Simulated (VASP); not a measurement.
# Ba4B2N4O (Cmce) in VASP: electric field gradients with r2SCAN

Aim: the electric field gradients of Ba4B2N4O with r2SCAN.

Everything below comes from runs of VASP 6.6.1. Logs are shortened: lines on timing, memory, paths and dates and some standing lists are left out, and cuts for length are marked.

### Step 1. The cell of the first run

It takes space group Cmce (No. 64, orthorhombic). Conventional cell: a = 15.908 Å, b = 7.385 Å, c = 7.420 Å, α = 90.00°, β = 90.00°, γ = 90.00°. Ba (site symmetry 2) has 1 O at 2.77 Å and 6 N at 2.97 to 3.33 Å and 5 B at 3.00 to 3.76 Å and 4 Ba at 3.86 Å within 3.9 Å. Within 3.5 Å of Ba (site symmetry m) lie 2 O at 2.68 to 2.69 Å and 6 N at 2.83 to 3.24 Å and 2 B at 2.98 Å. Within 1.8 Å of B (site symmetry 2) lie 2 N at 1.35 Å. Within 1.8 Å of N (site symmetry 1) lie 1 B at 1.35 Å. O (site symmetry 2/m) has 6 Ba at 2.68 to 2.77 Å and 8 N at 3.60 to 3.61 Å within 3.7 Å.

### Step 2. Electric field gradients, r2SCAN

Input file POSCAR:

```
Ba4B2N4O
1.0
    7.9539390000     -3.6925990000      0.0000000000
    7.9539390000      3.6925990000      0.0000000000
    0.0000000000      0.0000000000      7.4195240000
Ba B N O
8 4 8 2
Direct
    0.6742660000      0.6742660000      0.5000000000
    0.3068060000      0.6931940000      0.8067910000
    0.6931940000      0.3068060000      0.1932090000
    0.8068060000      0.1931940000      0.6932090000
    0.1742660000      0.1742660000      0.0000000000
    0.3257340000      0.3257340000      0.5000000000
    0.1931940000      0.8068060000      0.3067910000
    0.8257340000      0.8257340000      0.0000000000
    0.6373260000      0.6373260000      0.0000000000
    0.3626740000      0.3626740000      0.0000000000
    0.8626740000      0.8626740000      0.5000000000
    0.1373260000      0.1373260000      0.5000000000
    0.0050960000      0.2631740000      0.3714690000
    0.2368260000      0.4949040000      0.1285310000
    0.5050960000      0.7631740000      0.1285310000
    0.4949040000      0.2368260000      0.8714690000
    0.9949040000      0.7368260000      0.6285310000
    0.7368260000      0.9949040000      0.3714690000
    0.2631740000      0.0050960000      0.6285310000
    0.7631740000      0.5050960000      0.8714690000
    0.5000000000      0.5000000000      0.5000000000
    0.0000000000      0.0000000000      0.0000000000
```

Input file INCAR.step1:

```
SYSTEM = Ba4B2N4O
PREC = Accurate
ENCUT = 520
ISMEAR = -1
SIGMA = 0.02
LREAL = Auto
LASPH = .True.
NELM = 100
NBANDS = 89
GGA = PE
ALGO = Normal
EDIFF = 1E-4
LWAVE = .True.
LCHARG = .False.
```

Input file INCAR.step2:

```
SYSTEM = Ba4B2N4O
PREC = Accurate
ENCUT = 520
EDIFF = 1E-8
ISMEAR = -1
SIGMA = 0.02
LREAL = Auto
LASPH = .True.
NELM = 100
ALGO = Normal
ISIF = 2
LWAVE = .False.
LCHARG = .False.
METAGGA = R2SCAN
LMIXTAU = .True.
LEFG = .True.
NBANDS = 89
ISTART = 1
```

Input file KPOINTS:

```
regular mesh
0
Gamma
  3 3 3
  0 0 0
```

Potentials or basis: VASP PAW PBE potentials, release 64 (Ba_sv, B, N, O).

Command:

```sh
> cat potpaw_PBE.64/Ba_sv/POTCAR potpaw_PBE.64/B/POTCAR potpaw_PBE.64/N/POTCAR potpaw_PBE.64/O/POTCAR > POTCAR
> cp INCAR.step1 INCAR
> mpirun -np 1 vasp_std > vasp.out
> cp INCAR.step2 INCAR
> mpirun -np 1 vasp_std > vasp.out
```

OUTCAR:

```text
SYSTEM = Ba4B2N4O
   PREC = Accurate
   ENCUT = 520
   EDIFF = 1E-8
   ISMEAR = -1
   LREAL = Auto
   LASPH = .True.
   NELM = 100
   ISIF = 2
   METAGGA = R2SCAN
   ISTART = 1

 ion  position               nearest neighbor table
   1  0.674  0.674  0.500-  21 2.77  19 2.97  13 2.97  20 2.99  15 2.99  11 3.00   4 3.86   7 3.86
                             2 3.86   3 3.86   6 4.41   6 4.41   8 4.42   8 4.42
   2  0.307  0.693  0.807-  22 2.68  21 2.69  17 2.83  19 2.83   9 2.98  10 2.98  16 3.23  20 3.23
                            14 3.24  15 3.24   4 3.79   4 3.79   7 3.80   7 3.80   8 3.86   5 3.86
   3  0.693  0.307  0.193-  22 2.68  21 2.69  13 2.83  18 2.83   9 2.98  10 2.98  15 3.23  14 3.23
                            16 3.24  20 3.24   7 3.79   7 3.79   4 3.80   4 3.80   8 3.86   5 3.86
   4  0.807  0.193  0.693-  21 2.68  22 2.69  16 2.83  20 2.83  11 2.98  12 2.98  19 3.23  17 3.23
                            13 3.24  18 3.24   2 3.79   2 3.79   3 3.80   3 3.80   6 3.86   1 3.86
   5  0.174  0.174  0.000-  22 2.77  20 2.97  15 2.97  13 2.99  19 2.99  10 3.00   2 3.86   3 3.86
                             4 3.86   7 3.86   8 4.41   8 4.41   6 4.42   6 4.42
   6  0.326  0.326  0.500-  21 2.77  18 2.97  17 2.97  16 2.99  14 2.99  12 3.00   4 3.86   7 3.86
                             2 3.86   3 3.86   1 4.41   1 4.41   5 4.42   5 4.42
   7  0.193  0.807  0.307-  21 2.68  22 2.69  14 2.83  15 2.83  11 2.98  12 2.98  13 3.23  18 3.23
                            17 3.24  19 3.24   3 3.79   3 3.79   2 3.80   2 3.80   6 3.86   1 3.86
   8  0.826  0.826  0.000-  22 2.77  16 2.97  14 2.97  18 2.99  17 2.99   9 3.00   2 3.86   3 3.86
                             4 3.86   7 3.86   5 4.41   5 4.41   1 4.42   1 4.42
   9  0.637  0.637  0.000-  15 1.35  20 1.35   2 2.98   3 2.98   8 3.00
  10  0.363  0.363  0.000-  14 1.35  16 1.35   2 2.98   3 2.98   5 3.00
  11  0.863  0.863  0.500-  17 1.35  18 1.35   4 2.98   7 2.98   1 3.00
  12  0.137  0.137  0.500-  13 1.35  19 1.35   4 2.98   7 2.98   6 3.00
  13  0.005  0.263  0.371-  12 1.35   3 2.83   1 2.97   5 2.99   7 3.23   4 3.24
  14  0.237  0.495  0.129-  10 1.35   7 2.83   8 2.97   6 2.99   3 3.23   2 3.24
  15  0.505  0.763  0.129-   9 1.35   7 2.83   5 2.97   1 2.99   3 3.23   2 3.24
  16  0.495  0.237  0.871-  10 1.35   4 2.83   8 2.97   6 2.99   2 3.23   3 3.24
  17  0.995  0.737  0.629-  11 1.35   2 2.83   6 2.97   8 2.99   4 3.23   7 3.24
  18  0.737  0.995  0.371-  11 1.35   3 2.83   6 2.97   8 2.99   7 3.23   4 3.24
  19  0.263  0.005  0.629-  12 1.35   2 2.83   1 2.97   5 2.99   4 3.23   7 3.24
  20  0.763  0.505  0.871-   9 1.35   4 2.83   5 2.97   1 2.99   2 3.23   3 3.24
  21  0.500  0.500  0.500-   4 2.68   7 2.68   2 2.69   3 2.69   6 2.77   1 2.77
  22  0.000  0.000  0.000-   2 2.68   3 2.68   4 2.69   7 2.69   5 2.77   8 2.77

  LATTYP: Found a base centered orthorhombic cell.
 ALAT       =     7.3851980000
 B/A-ratio  =     2.1540218691
 C/A-ratio  =     1.0046479458

  Lattice vectors:

 A1 = (  -7.9539390000,  -3.6925990000,   0.0000000000)
[... 914 lines left out ...]
  external PRESSURE =     -12.6887931 kB  Pullay stress =       0.0000000 kB

 VOLUME and BASIS-vectors are now :
 -----------------------------------------------------------------------------
  energy-cutoff  :      520.00
  volume of cell :      435.83
      direct lattice vectors                 reciprocal lattice vectors
     7.953939000 -3.692599000  0.000000000     0.062861935 -0.135405984  0.000000000
     7.953939000  3.692599000  0.000000000     0.062861935  0.135405984  0.000000000
     0.000000000  0.000000000  7.419524000     0.000000000  0.000000000  0.134779536

 POSITION                                       TOTAL-FORCE (eV/Angst)
 -----------------------------------------------------------------------------------
     10.72614      0.00000      3.70976        -0.030182     -0.000000     -0.000000
      7.95394      1.42678      5.98601         0.000000      0.027531     -0.026686
      7.95394     -1.42678      1.43352         0.000000     -0.027531      0.026686
      7.95394     -2.26582      5.14328         0.000000      0.027531      0.026686
      2.77220      0.00000      0.00000        -0.030182     -0.000000     -0.000000
      5.18174      0.00000      3.70976         0.030182     -0.000000      0.000000
[... 14 lines left out ...]
      7.95394      0.00000      3.70976         0.000000     -0.000000      0.000000
      0.00000      0.00000      0.00000         0.000000     -0.000000      0.000000
 -----------------------------------------------------------------------------------
    total drift:                                0.000000     -0.000000     -0.000000

  FREE ENERGIE OF THE ION-ELECTRON SYSTEM (eV)
  ---------------------------------------------------
  free  energy   TOTEN  =      -358.4893902682 eV

  energy  without entropy=     -358.4893902682  energy(sigma->0) =     -358.48939027

 Electric field gradients (V/A^2)
---------------------------------------------------------------------
 ion       V_xx      V_yy      V_zz      V_xy      V_xz      V_yz
---------------------------------------------------------------------
   1      -6.127    -1.009     7.136     0.000     0.000    20.775
   2      30.645   -13.792   -16.853     0.000     0.000  -122.998
   3      30.645   -13.792   -16.853    -0.000     0.000  -122.998
   4      30.645   -13.792   -16.853     0.000     0.000   122.998
   5      -6.127    -1.009     7.136    -0.000     0.000   -20.775
   6      -6.127    -1.009     7.136    -0.000    -0.000    20.775
[... 14 lines left out ...]
  21      13.867    -7.180    -6.687    -0.000     0.000     0.629
  22      13.867    -7.180    -6.687     0.000     0.000    -0.629
---------------------------------------------------------------------

 Electric field gradients after diagonalization (V/A^2)
 (convention: |V_zz| > |V_xx| > |V_yy|)
----------------------------------------------------------------------
 ion       V_xx      V_yy      V_zz     asymmetry (V_yy - V_xx)/ V_zz
----------------------------------------------------------------------
   1     -18.107    -6.127    24.233       0.494
   2     107.685    30.645  -138.330       0.557
   3     107.685    30.645  -138.330       0.557
   4     107.685    30.645  -138.330       0.557
   5     -18.107    -6.127    24.233       0.494
   6     -18.107    -6.127    24.233       0.494
[... 14 lines left out ...]
  21      -7.609    -6.258    13.867       0.097
  22      -7.609    -6.258    13.867       0.097
----------------------------------------------------------------------

           NMR quadrupolar parameters

 Cq : quadrupolar parameter    Cq=e*Q*V_zz/h
 eta: asymmetry parameters     (V_yy - V_xx)/ V_zz
 Q  : nuclear electric quadrupole moment in mb (millibarn)
----------------------------------------------------------------------
 ion       Cq(MHz)       eta       Q (mb)
----------------------------------------------------------------------
   1       0.059       0.494       1.000
   2      -0.334       0.557       1.000
   3      -0.334       0.557       1.000
   4      -0.334       0.557       1.000
   5       0.059       0.494       1.000
   6       0.059       0.494       1.000
[... 14 lines left out ...]
  21       0.034       0.097       1.000
  22       0.034       0.097       1.000
----------------------------------------------------------------------
```

OUTCAR.step1:

```text
SYSTEM = Ba4B2N4O
   PREC = Accurate
   ENCUT = 520
   ISMEAR = -1
   LREAL = Auto
   LASPH = .True.
[... 976 lines left out ...]
      5.18174      0.00000      3.70976         0.002582     -0.000000      0.000000
[... 14 lines left out ...]
      7.95394      0.00000      3.70976         0.000000     -0.000000      0.000000
      0.00000      0.00000      0.00000         0.000000     -0.000000      0.000000
 -----------------------------------------------------------------------------------
    total drift:                                0.000000     -0.000000     -0.000000

  FREE ENERGIE OF THE ION-ELECTRON SYSTEM (eV)
  ---------------------------------------------------
  free  energy   TOTEN  =      -146.5871641276 eV

  energy  without entropy=     -146.5871641276  energy(sigma->0) =     -146.58716413
```

OSZICAR.step1:

```text
N       E                     dE             d eps       ncg     rms          rms(c)
DAV:   1     0.102095811263E+04    0.10210E+04   -0.67882E+04  1424   0.146E+03
DAV:   2    -0.873901532443E+02   -0.11083E+04   -0.10674E+04  1977   0.307E+02
DAV:   3    -0.171345010044E+03   -0.83955E+02   -0.83326E+02  1672   0.904E+01
DAV:   4    -0.174576269957E+03   -0.32313E+01   -0.32239E+01  2192   0.155E+01
DAV:   5    -0.174630704046E+03   -0.54434E-01   -0.54402E-01  1936   0.209E+00    0.285E+01
DAV:   6    -0.147495843269E+03    0.27135E+02   -0.13549E+02  1672   0.299E+01    0.155E+01
DAV:   7    -0.146985831391E+03    0.51001E+00   -0.12986E+01  1928   0.104E+01    0.790E+00
DAV:   8    -0.146586455581E+03    0.39938E+00   -0.28064E+00  1768   0.509E+00    0.235E+00
DAV:   9    -0.146565324202E+03    0.21131E-01   -0.43773E-01  1888   0.201E+00    0.110E+00
DAV:  10    -0.146576157747E+03   -0.10834E-01   -0.49134E-02  1688   0.711E-01    0.469E-01
DAV:  11    -0.146585671297E+03   -0.95136E-02   -0.25002E-02  1776   0.501E-01    0.171E-01
DAV:  12    -0.146586242825E+03   -0.57153E-03   -0.26322E-03  1704   0.156E-01    0.890E-02
DAV:  13    -0.146587200418E+03   -0.95759E-03   -0.25111E-03  1584   0.144E-01    0.676E-02
DAV:  14    -0.146587164128E+03    0.36290E-04   -0.58186E-04  1280   0.650E-02
   1 F= -.14658716E+03 E0= -.14658716E+03  d E =-.160353E-11
```

Wall time 25 min (1 thread of Intel Xeon Platinum 8559C (Emerald Rapids), shared host); peak memory 0.79 GiB.

Results:

```yaml
Free_energy: -358.4894 eV
Pressure: -1.3 GPa
Largest_force: 0.428 eV/Å
Band_gap_on_the_k_mesh: 3.34 eV (least direct gap 3.45 eV)
Largest_electric_field_gradient_by_atom: Ba +24.2, -138.3 (each value once); B -46.8; N -19.8; O +13.9 V/Å²
```

Forces in eV/Å, atoms in the order of the input:
```
Ba  -0.030  0.000  0.000
Ba   0.000  0.028 -0.027
Ba   0.000 -0.028  0.027
Ba   0.000  0.028  0.027
Ba  -0.030  0.000  0.000
Ba   0.030  0.000  0.000
Ba   0.000 -0.028 -0.027
Ba   0.030  0.000  0.000
B    0.005  0.000  0.000
B   -0.005  0.000  0.000
B   -0.005  0.000  0.000
B    0.005  0.000  0.000
N    0.000 -0.300  0.306
N    0.000 -0.300 -0.306
N    0.000 -0.300 -0.306
N    0.000  0.300  0.306
N    0.000  0.300 -0.306
N    0.000 -0.300  0.306
N    0.000  0.300 -0.306
N    0.000  0.300  0.306
O    0.000  0.000  0.000
O    0.000  0.000  0.000
```

Stress tensor (GPa, compression positive):
```
-0.57  0.00  0.00
 0.00 -1.61  0.00
 0.00  0.00 -1.62
```

Levels at points of the mesh, in eV from the valence-band top:
```tsv
k point	band 68	band 69	band 70	band 71	band 72	band 73	band 74	band 75	band 76	band 77
(0.00, 0.00, 0.00)	-0.50	-0.44	-0.37	-0.24	-0.11	3.34	3.46	3.71	3.77	3.97
```

Electric field gradients, principal values (V/Å²):
```
atom   least   middle  greatest (by size)
1 Ba  -6.127  -18.107              24.233
2 Ba  30.645  107.685            -138.330
3 Ba  30.645  107.685            -138.330
4 Ba  30.645  107.685            -138.330
5 Ba  -6.127  -18.107              24.233
6 Ba  -6.127  -18.107              24.233
7 Ba  30.645  107.685            -138.330
8 Ba  -6.127  -18.107              24.233
 9 B  22.774   24.037             -46.810
10 B  22.774   24.037             -46.810
11 B  22.774   24.037             -46.810
12 B  22.774   24.037             -46.810
13 N   4.604   15.164             -19.768
14 N   4.604   15.164             -19.768
15 N   4.604   15.164             -19.768
16 N   4.604   15.164             -19.768
17 N   4.604   15.164             -19.768
18 N   4.604   15.164             -19.768
19 N   4.604   15.164             -19.768
20 N   4.604   15.164             -19.768
21 O  -6.258   -7.609              13.867
22 O  -6.258   -7.609              13.867
```

Caveat: without QUAD_EFG the Cq values of the log hold for a quadrupole moment of 1 mb, not for the nuclei; the PAW data sets were made with another functional, which shifts forces and pressure a little; spin-orbit coupling is left out, which moves the levels of the heavy elements. A k mesh can miss the band edges.
